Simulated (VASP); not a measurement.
# Gap, carriers and strain in GeI2 (P-3m1), part 10 of 11

Aim: the gap of GeI2, the masses at its band edges and their response to strain. The start is a cell from a database of measured crystal structures.

VASP 6.6.1, plane waves and PAW; the level of theory is named at each step.

So far, least gap on mesh and path (eV): step 3 (bands on a dense mesh) 1.80; step 14 (k-mesh 8×8×4, points per path segment 16, strain along x -0.5 %) 1.79; step 18 (k-mesh 8×8×4, points per path segment 16, strain along y -0.5 %) 1.79; step 20 (k-mesh 8×8×4, points per path segment 16, strain along y 0.5 %) 1.80; step 22 (k-mesh 8×8×4, points per path segment 16, strain along z -0.5 %) 1.78.

The database entry behind the starting cell has ideal inner coordinates that were not refined, so it need not match the best structure at ambient conditions.

## 23. Strained cell, atoms relaxed

Level of this step: PBEsol; plane waves and PAW (Ge_d, I) (VASP).

Input file INCAR:

```
SYSTEM = GeI2
PREC = Accurate
ENCUT = 410
EDIFF = 1E-06
NELM = 100
ISMEAR = 0
SIGMA = 0.02
LREAL = .FALSE.
ALGO = Normal
GGA = PS
NBANDS = 20
LORBIT = 11
LWAVE = .FALSE.
LCHARG = .FALSE.
KPAR = 4
IBRION = 2
NSW = 30
ISIF = 2
EDIFFG = -0.003
```

Input file POSCAR:

```
GeI2
1.0
    4.1300000360      0.0000000000      0.0000000000
   -2.0650000180      3.5766849490      0.0000000000
    0.0000000000      0.0000000000      6.8239500000
Ge I
1 2
Direct
    0.0000000000      0.0000000000      0.0000000000
    0.3333333330      0.6666666670      0.2583347488
    0.6666666670      0.3333333330      0.7416652512
```

Input file KPOINTS:

```
Automatic mesh
0
Gamma
8 8 4
0 0 0
```

Potentials, in the order of the species: Ge_d and I (PBE family, release 64).

Started as:

```sh
$ mpirun -np 4 vasp_std
```

Output:

```text
[... set-up lines as in an earlier step ...]
 entering main loop
       N       E                     dE             d eps       ncg     rms          rms(c)
DAV:   1     0.195039700125E+03    0.19504E+03   -0.11338E+04  1608   0.178E+03
DAV:   2     0.163626091837E+02   -0.17868E+03   -0.17135E+03  1608   0.473E+02
DAV:   3    -0.841504391908E+01   -0.24778E+02   -0.24554E+02  1688   0.117E+02
DAV:   4    -0.942711779337E+01   -0.10121E+01   -0.10107E+01  1624   0.264E+01
[...]
DAV:  10    -0.942380928286E+01   -0.41582E-06   -0.35468E-05  1652   0.523E-02    0.143E-02
DAV:  11    -0.942381284696E+01   -0.35641E-05   -0.48414E-06  1596   0.140E-02    0.302E-03
DAV:  12    -0.942381300382E+01   -0.15686E-06   -0.22122E-07  1068   0.400E-03
   1 F= -.94238130E+01 E0= -.94238130E+01  d E =-.942381E+01
[...]
N       E                     dE             d eps       ncg     rms          rms(c)
DAV:   1    -0.942389885236E+01   -0.86005E-04   -0.37630E-03  1484   0.237E-01    0.221E-02
DAV:   2    -0.942391143082E+01   -0.12578E-04   -0.14405E-04  1616   0.639E-02    0.673E-03
DAV:   3    -0.942391146204E+01   -0.31217E-07   -0.26678E-06  1428   0.117E-02
   2 F= -.94239115E+01 E0= -.94239115E+01  d E =-.984582E-04
[...]
trial-energy change:   -0.000098  1 .order   -0.000096   -0.000110   -0.000083
 step:   4.0000(harm=  4.0770)  dis= 0.00651  next Energy=    -9.424037 (dE=-0.224E-03)
[...]
N       E                     dE             d eps       ncg     rms          rms(c)
DAV:   1    -0.942393722536E+01   -0.25795E-04   -0.33704E-02  1424   0.707E-01    0.647E-02
DAV:   2    -0.942404824505E+01   -0.11102E-03   -0.12766E-03  1628   0.191E-01    0.206E-02
DAV:   3    -0.942404810831E+01    0.13673E-06   -0.25319E-05  1768   0.354E-02    0.126E-02
DAV:   4    -0.942404802304E+01    0.85271E-07   -0.21221E-06  1360   0.854E-03
   3 F= -.94240480E+01 E0= -.94240480E+01  d E =-.235019E-03
[...]
reached required accuracy - stopping structural energy minimisation
```

Run time: 11 s. Hardware: 4 MPI ranks of Intel Xeon 6975P-C (Granite Rapids), shared host; peak memory 0.84 GiB.

OUTCAR, selected parts (step 23):

```text
  Total        0.5493964      0.5493964      0.1955828     -0.0000000      0.0000000      0.0000000
  in kB        8.7323231      8.7323231      3.1086702     -0.0000000      0.0000000      0.0000000
  external PRESSURE =       6.8577721 kB  Pullay stress =       0.0000000 kB

 POSITION                                       TOTAL-FORCE (eV/Angst)
 -----------------------------------------------------------------------------------
      0.00000      0.00000      0.00000         0.000000      0.000000      0.000000
     -0.00000      2.38446      1.75635         0.000000     -0.000000     -0.001116
      2.06500      1.19223      5.06760        -0.000000      0.000000      0.001116
 -----------------------------------------------------------------------------------
    total drift:                               -0.000000     -0.000000     -0.000000

  FREE ENERGIE OF THE ION-ELECTRON SYSTEM (eV)
  ---------------------------------------------------
  free  energy   TOTEN  =        -9.4240480230 eV

  energy  without entropy=       -9.4240480230  energy(sigma->0) =       -9.42404802

[... 2 parts as in an earlier step ...]

[... 2 further parts left out ...]
[key lines of the parts left out:]
E-fermi :   3.8352
```

## 24. Bands of the strained cell

Changes to INCAR since step 23:

```diff
@@ -10,3 +10,3 @@
 GGA = PS
-NBANDS = 20
+NBANDS = 27
 LORBIT = 11
@@ -15,5 +15,2 @@
 KPAR = 4
-IBRION = 2
-NSW = 30
 ISIF = 2
-EDIFFG = -0.003
```

Input file POSCAR:

```
GeI2
1.0
    4.1300000360      0.0000000000      0.0000000000
   -2.0650000180      3.5766849490      0.0000000000
    0.0000000000      0.0000000000      6.8239500000
Ge I
1 2
Direct
    0.0000000000      0.0000000000      0.0000000000
    0.3333333330      0.6666666670      0.2573805775
    0.6666666670      0.3333333330      0.7426194225
```

KPOINTS is that of step 23.

Input file KPOINTS_OPT:

```
Line mode
16
Line-mode
Reciprocal
  0.00000000   0.00000000   0.00000000 GAMMA
  0.50000000   0.00000000   0.00000000 M

  0.50000000   0.00000000   0.00000000 M
  0.33333333   0.33333333   0.00000000 K

  0.33333333   0.33333333   0.00000000 K
  0.00000000   0.00000000   0.00000000 GAMMA

  0.00000000   0.00000000   0.00000000 GAMMA
  0.00000000   0.00000000   0.50000000 A

  0.00000000   0.00000000   0.50000000 A
  0.50000000   0.00000000   0.50000000 L

  0.50000000   0.00000000   0.50000000 L
  0.33333333   0.33333333   0.50000000 H

  0.33333333   0.33333333   0.50000000 H
  0.00000000   0.00000000   0.50000000 A

  0.50000000   0.00000000   0.50000000 L
  0.50000000   0.00000000   0.00000000 M

  0.33333333   0.33333333   0.00000000 K
  0.33333333   0.33333333   0.50000000 H
```

Started as:

```sh
$ mpirun -np 4 vasp_std
```

Output:

```text
[... set-up lines as in an earlier step ...]
 entering main loop
       N       E                     dE             d eps       ncg     rms          rms(c)
DAV:   1     0.201020492422E+03    0.20102E+03   -0.10624E+04  2422   0.131E+03
DAV:   2     0.205017584821E+02   -0.18052E+03   -0.16829E+03  2096   0.462E+02
DAV:   3    -0.818383154027E+01   -0.28686E+02   -0.28414E+02  2282   0.965E+01
DAV:   4    -0.942324924819E+01   -0.12394E+01   -0.12385E+01  2310   0.228E+01
[...]
DAV:  10    -0.942404549555E+01   -0.26475E-05   -0.27792E-05  2338   0.275E-02    0.140E-02
DAV:  11    -0.942404809531E+01   -0.25998E-05   -0.30936E-06  2096   0.100E-02    0.371E-03
DAV:  12    -0.942404849495E+01   -0.39964E-06   -0.35115E-07  1635   0.344E-03
   1 F= -.94240485E+01 E0= -.94240485E+01  d E =-.264449E-23
 Start KPOINTS_OPT (optional k-point list driver)
k-point batch [1-35\144]
       N       E                     dE             ncg
DAV:   1    -0.784985359207E+03   -0.21164E+05     2384
DAV:   2    -0.705872802916E+04   -0.62737E+04     2131
DAV:   3    -0.801859660211E+04   -0.95987E+03     2289
DAV:   4    -0.805961375361E+04   -0.41017E+02     2262
[...]
DAV:   8    -0.806085645609E+04   -0.21798E-04     2103
DAV:   9    -0.806085645719E+04   -0.11012E-05     1526
DAV:  10    -0.806085645741E+04   -0.22125E-06     1349
[...]
k-point batch [141-144\144]
       N       E                     dE             ncg
DAV:   1     0.227549488117E+05   -0.34819E+04      277
DAV:   2     0.220403749510E+05   -0.71457E+03      248
DAV:   3     0.219227104423E+05   -0.11766E+03      266
DAV:   4     0.219174145437E+05   -0.52959E+01      256
DAV:   5     0.219172641501E+05   -0.15039E+00      293
DAV:   6     0.219172593641E+05   -0.47859E-02      280
DAV:   7     0.219172592877E+05   -0.76457E-04      301
DAV:   8     0.219172592851E+05   -0.26352E-05      256
DAV:   9     0.219172592849E+05   -0.12211E-06      221
```

Elapsed: 30 s, on 4 MPI ranks; peak memory 0.99 GiB; 1.9 min of CPU time.

OUTCAR, selected parts (step 24):

```text
  Total        0.5519087      0.5519087      0.1984052      0.0000000     -0.0000000      0.0000000
  in kB        8.7722554      8.7722554      3.1535307      0.0000000     -0.0000000      0.0000000
  external PRESSURE =       6.8993471 kB  Pullay stress =       0.0000000 kB

 POSITION                                       TOTAL-FORCE (eV/Angst)
 -----------------------------------------------------------------------------------
      0.00000      0.00000      0.00000         0.000000      0.000000      0.000000
     -0.00000      2.38446      1.75635         0.000000      0.000000     -0.001216
      2.06500      1.19223      5.06760        -0.000000     -0.000000      0.001216
 -----------------------------------------------------------------------------------
    total drift:                               -0.000000     -0.000000     -0.000000

  FREE ENERGIE OF THE ION-ELECTRON SYSTEM (eV)
  ---------------------------------------------------
  free  energy   TOTEN  =        -9.4240484949 eV

  energy  without entropy=       -9.4240484949  energy(sigma->0) =       -9.42404849

[... 2 parts as in an earlier step ...]

[... 1 further part left out ...]
[key lines of the parts left out:]
E-fermi :   3.8876
```

The electronic bands at the labelled points (eV, zero at the valence-band top; v1 is the highest filled band, c1 the lowest empty one):

| point | v4 | v3 | v2 | v1 | c1 | c2 | c3 | c4 |
| --- | --- | --- | --- | --- | --- | --- | --- | --- |
| Γ | -1.32 | -1.32 | -1.21 | -1.21 | 2.11 | 2.58 | 2.58 | 6.27 |
| 0.53 of the way | -2.35 | -1.39 | -1.07 | -0.45 | 2.35 | 2.97 | 3.41 | 5.09 |
| M | -2.80 | -2.42 | -1.24 | -0.79 | 2.28 | 3.04 | 4.26 | 4.26 |
| 0.47 of the way | -3.29 | -2.31 | -1.98 | -0.78 | 3.21 | 3.21 | 4.23 | 4.96 |
| K | -3.52 | -2.42 | -2.42 | -1.07 | 3.94 | 3.94 | 4.23 | 6.33 |
| 0.47 of the way | -2.15 | -2.06 | -1.30 | -0.43 | 2.94 | 3.11 | 3.38 | 5.78 |
| Γ | -1.32 | -1.32 | -1.21 | -1.21 | 2.11 | 2.58 | 2.58 | 6.27 |
| 0.47 of the way | -1.39 | -1.12 | -1.12 | -0.46 | 1.98 | 2.49 | 2.49 | 6.29 |
| A | -1.43 | -1.05 | -1.05 | -0.02 | 1.81 | 2.39 | 2.39 | 5.97 |
| 0.53 of the way | -2.19 | -2.19 | -1.35 | -0.70 | 2.88 | 3.22 | 3.56 | 5.26 |
| L | -2.61 | -1.94 | -1.61 | -1.38 | 2.63 | 3.01 | 3.57 | 4.74 |
| 0.53 of the way | -3.22 | -1.57 | -1.50 | -0.67 | 2.73 | 2.92 | 3.44 | 5.60 |
| H | -3.84 | -1.44 | -1.44 | -0.32 | 2.68 | 2.68 | 3.41 | 7.02 |
| 0.47 of the way | -2.66 | -1.79 | -1.76 | -0.24 | 2.59 | 3.52 | 3.61 | 5.55 |
| A | -1.43 | -1.05 | -1.05 | -0.02 | 1.81 | 2.39 | 2.39 | 5.97 |
| jump to L | -2.61 | -1.94 | -1.61 | -1.38 | 2.63 | 3.01 | 3.57 | 4.74 |
| 0.53 of the way | -2.72 | -2.00 | -1.40 | -1.19 | 2.60 | 3.27 | 3.46 | 4.55 |
| M | -2.80 | -2.42 | -1.24 | -0.79 | 2.28 | 3.04 | 4.26 | 4.26 |
| jump to K | -3.52 | -2.42 | -2.42 | -1.07 | 3.94 | 3.94 | 4.23 | 6.33 |
| 0.47 of the way | -3.68 | -1.96 | -1.96 | -0.74 | 3.35 | 3.35 | 3.87 | 6.56 |
| H | -3.84 | -1.44 | -1.44 | -0.32 | 2.68 | 2.68 | 3.41 | 7.02 |

Of the projections kept (Ge, I), the largest for each band there; the rest of the weight can lie on other orbitals:

| point | v4 | v3 | v2 | v1 | c1 | c2 | c3 | c4 |
| --- | --- | --- | --- | --- | --- | --- | --- | --- |
| Γ | I 0.83 | I 0.86 | I 0.97 | I 0.97 | Ge 0.55 | Ge 0.68 | Ge 0.68 | I 0.61 |
| M | I 0.78 | I 0.87 | I 0.97 | I 0.79 | Ge 0.62 | Ge 0.61 | I 0.77 | I 0.52 |
| K | I 0.74 | I 0.96 | I 0.96 | I 0.72 | Ge 0.50 | Ge 0.50 | Ge 0.55 | I 0.87 |
| Γ | I 0.83 | I 0.86 | I 0.97 | I 0.97 | Ge 0.55 | Ge 0.68 | Ge 0.68 | I 0.61 |
| A | I 0.85 | I 0.97 | I 0.97 | I 0.70 | Ge 0.67 | Ge 0.71 | Ge 0.71 | I 0.81 |
| L | I 0.76 | I 0.87 | I 0.98 | I 0.79 | Ge 0.60 | I 0.55 | Ge 0.56 | I 0.67 |

Between step 8 and this run (strain along z 0.5 %) the value for the least gap on mesh and path moves from 1.80 eV to 1.81 eV.

## 25. Deformation of the gap

This step: gap under strain, PBEsol; plane waves and PAW (VASP 6.6.1).

The slopes are differences of the gaps above.

This step runs nothing: it gathers the runs above.

Where slopes are missing, an edge lies between the mesh points, and the path need not meet all the copies that this strain parts, so a lower one can be missed; linear strain along the axis, or along all three, without spin-orbit coupling; gaps are the least on mesh and path; a direction without two finished runs is left out; the two slopes differ by curvature, or where strain splits an edge or moves it to another point. Gap under strain:

| strain | gap at -0.5 % (eV) | gap unstrained (eV) | gap at +0.5 % (eV) | slope under compression (eV per unit strain) | slope under tension (eV per unit strain) |
| --- | --- | --- | --- | --- | --- |
| hydrostatic | 1.775 | 1.799 | 1.813 | 4.76 | 2.94 |
| along x | 1.794 | 1.799 | 1.797 | - | - |
| along y | 1.794 | 1.799 | 1.798 | - | - |
| along z | 1.783 | 1.799 | 1.811 | 3.22 | 2.5 |

## 26. Orbitals for bands with HSE06

This step: PBE; plane waves and PAW (Ge_d, I) (VASP 6.6.1).

The hybrid starts from PBE orbitals, which saves many expensive cycles.

Input file INCAR:

```
SYSTEM = GeI2
PREC = Accurate
ENCUT = 410
EDIFF = 1E-05
NELM = 100
ISMEAR = 0
SIGMA = 0.02
LREAL = .FALSE.
ALGO = Normal
GGA = PE
NBANDS = 20
LORBIT = 11
LWAVE = .TRUE.
LCHARG = .FALSE.
KPAR = 4
```

Input file POSCAR:

```
GeI2
1.0
    4.1300000360      0.0000000000      0.0000000000
   -2.0650000180      3.5766849490      0.0000000000
    0.0000000000      0.0000000000      6.7900000000
Ge I
1 2
Direct
    0.0000000000      0.0000000000      0.0000000000
    0.3333333330      0.6666666670      0.2583347488
    0.6666666670      0.3333333330      0.7416652512
```

Input file KPOINTS:

```
Automatic mesh
0
Gamma
4 4 2
0 0 0
```

Started as:

```sh
$ mpirun -np 4 vasp_std
```

Output:

```text
[banner, memory and clock lines left out]
running    4 mpi-ranks, on    1 nodes
 distrk:  each k-point on    1 cores,    4 groups
 distr:  one band on    1 cores,    1 groups

 POSCAR found type information on POSCAR GeI
 POSCAR found :  2 types and       3 ions
 LDA part: xc-table for (Slater+PW92), standard interpolation
 POSCAR, INCAR and KPOINTS ok, starting setup
 FFT: planning ... GRIDC
 FFT: planning ... GRID_SOFT
 FFT: planning ... GRID
 WAVECAR not read
 entering main loop
       N       E                     dE             d eps       ncg     rms          rms(c)
DAV:   1     0.196656695870E+03    0.19666E+03   -0.11251E+04   368   0.182E+03
DAV:   2     0.174653335771E+02   -0.17919E+03   -0.17160E+03   360   0.457E+02
DAV:   3    -0.750316558489E+01   -0.24968E+02   -0.24775E+02   388   0.118E+02
DAV:   4    -0.845757840066E+01   -0.95441E+00   -0.95350E+00   372   0.256E+01
DAV:   5    -0.849122634000E+01   -0.33648E-01   -0.33647E-01   464   0.510E+00    0.510E+00
DAV:   6    -0.845505573608E+01    0.36171E-01   -0.11847E-01   392   0.219E+00    0.331E+00
DAV:   7    -0.845958351137E+01   -0.45278E-02   -0.61089E-02   376   0.122E+00    0.414E-01
DAV:   8    -0.845899009158E+01    0.59342E-03   -0.65834E-03   380   0.593E-01    0.260E-01
DAV:   9    -0.845925245097E+01   -0.26236E-03   -0.83485E-04   364   0.146E-01    0.300E-02
DAV:  10    -0.845925403979E+01   -0.15888E-05   -0.34346E-05   376   0.401E-02
   1 F= -.84592540E+01 E0= -.84592540E+01  d E =-.100841E-22
 writing wavefunctions
```

The job ended after 2.8 s (4 MPI ranks; peak memory 0.7 GiB; 8.7 s of CPU time).

OUTCAR, selected parts (step 26):

```text
   k-points           NKPTS =      8   k-points in BZ     NKDIM =      8   number of bands    NBANDS=     20

   NELECT =      28.0000    total number of electrons

 E-fermi :   4.0782

 k-point     1 :       0.0000    0.0000    0.0000
  band No.  band energies     occupation
    ...
     10       2.6135      2.00000
     11       2.6249      2.00000
     12       2.6427      2.00000
     13       2.7191      2.00000
     14       2.7191      2.00000
     15       6.1159      0.00000
     16       6.5456      0.00000
     17       6.5456      0.00000
     18      10.3661      0.00000
     19      10.9755      0.00000
    ...

  Total        1.9469051      1.9469051      1.6073602     -0.0000000      0.0000000     -0.0000000
  in kB       31.0996028     31.0996028     25.6757577     -0.0000000      0.0000000     -0.0000000
  external PRESSURE =      29.2916545 kB  Pullay stress =       0.0000000 kB

 POSITION                                       TOTAL-FORCE (eV/Angst)
 -----------------------------------------------------------------------------------
      0.00000      0.00000      0.00000        -0.000000      0.000000     -0.000000
     -0.00000      2.38446      1.75409        -0.000000      0.000000      0.130878
      2.06500      1.19223      5.03591         0.000000     -0.000000     -0.130878
 -----------------------------------------------------------------------------------
    total drift:                                0.000000     -0.000000     -0.000000

  FREE ENERGIE OF THE ION-ELECTRON SYSTEM (eV)
  ---------------------------------------------------
  free  energy   TOTEN  =        -8.4592540398 eV

  energy  without entropy=       -8.4592540398  energy(sigma->0) =       -8.45925404

[... 6 parts as in an earlier step ...]

[... 10 further parts left out ...]
```

A gap read on the k-mesh alone can miss the band edges.

Numbers from this step:

```
SCF cycles                     : 10
bands                          : 20
irreducible k-points           : 8
free energy (TOTEN)            : -8.459 eV
Fermi energy                   : 4.078 eV
pressure                       : 2.929 GPa
valence top at k               : 0, 0, 0.5
gap on the k-mesh              : 1.886 eV
least direct gap on the k-mesh : 1.886 eV
```

Force by atom:

| atom | x (eV/Å) | y (eV/Å) | z (eV/Å) | size |
| --- | --- | --- | --- | --- |
| Ge1 | 0.000 | 0.000 | 0.000 | 0.000 |
| I2 | 0.000 | 0.000 | 0.131 | 0.131 |
| I3 | 0.000 | 0.000 | -0.131 | 0.131 |

At this level the gap is 1.89 eV on the k-mesh of the self-consistent run, which can miss the band edges.

(Continued in part 11 of 11.)

[Lines on the potential files, build, host, timing and source positions are cut from VASP's logs without a mark.]

[Logs are printed without paths, hosts, clocks, repeated set-up lines and the standing remarks that a program may print on its own settings, such as how far it seeks lower states.]

[Hosts, paths, dates, database ids (printed as entryN), source tags and the programs' standing remarks are cut or masked in the printed files.]

[In band tables of VASP the shares of atoms and orbitals are scaled to a sum of 1 inside the atoms' spheres.]

[Gaps and slopes under strain along one axis are those of the sampled path and mesh points; where strain splits equal valleys, another of them can be the edge.]
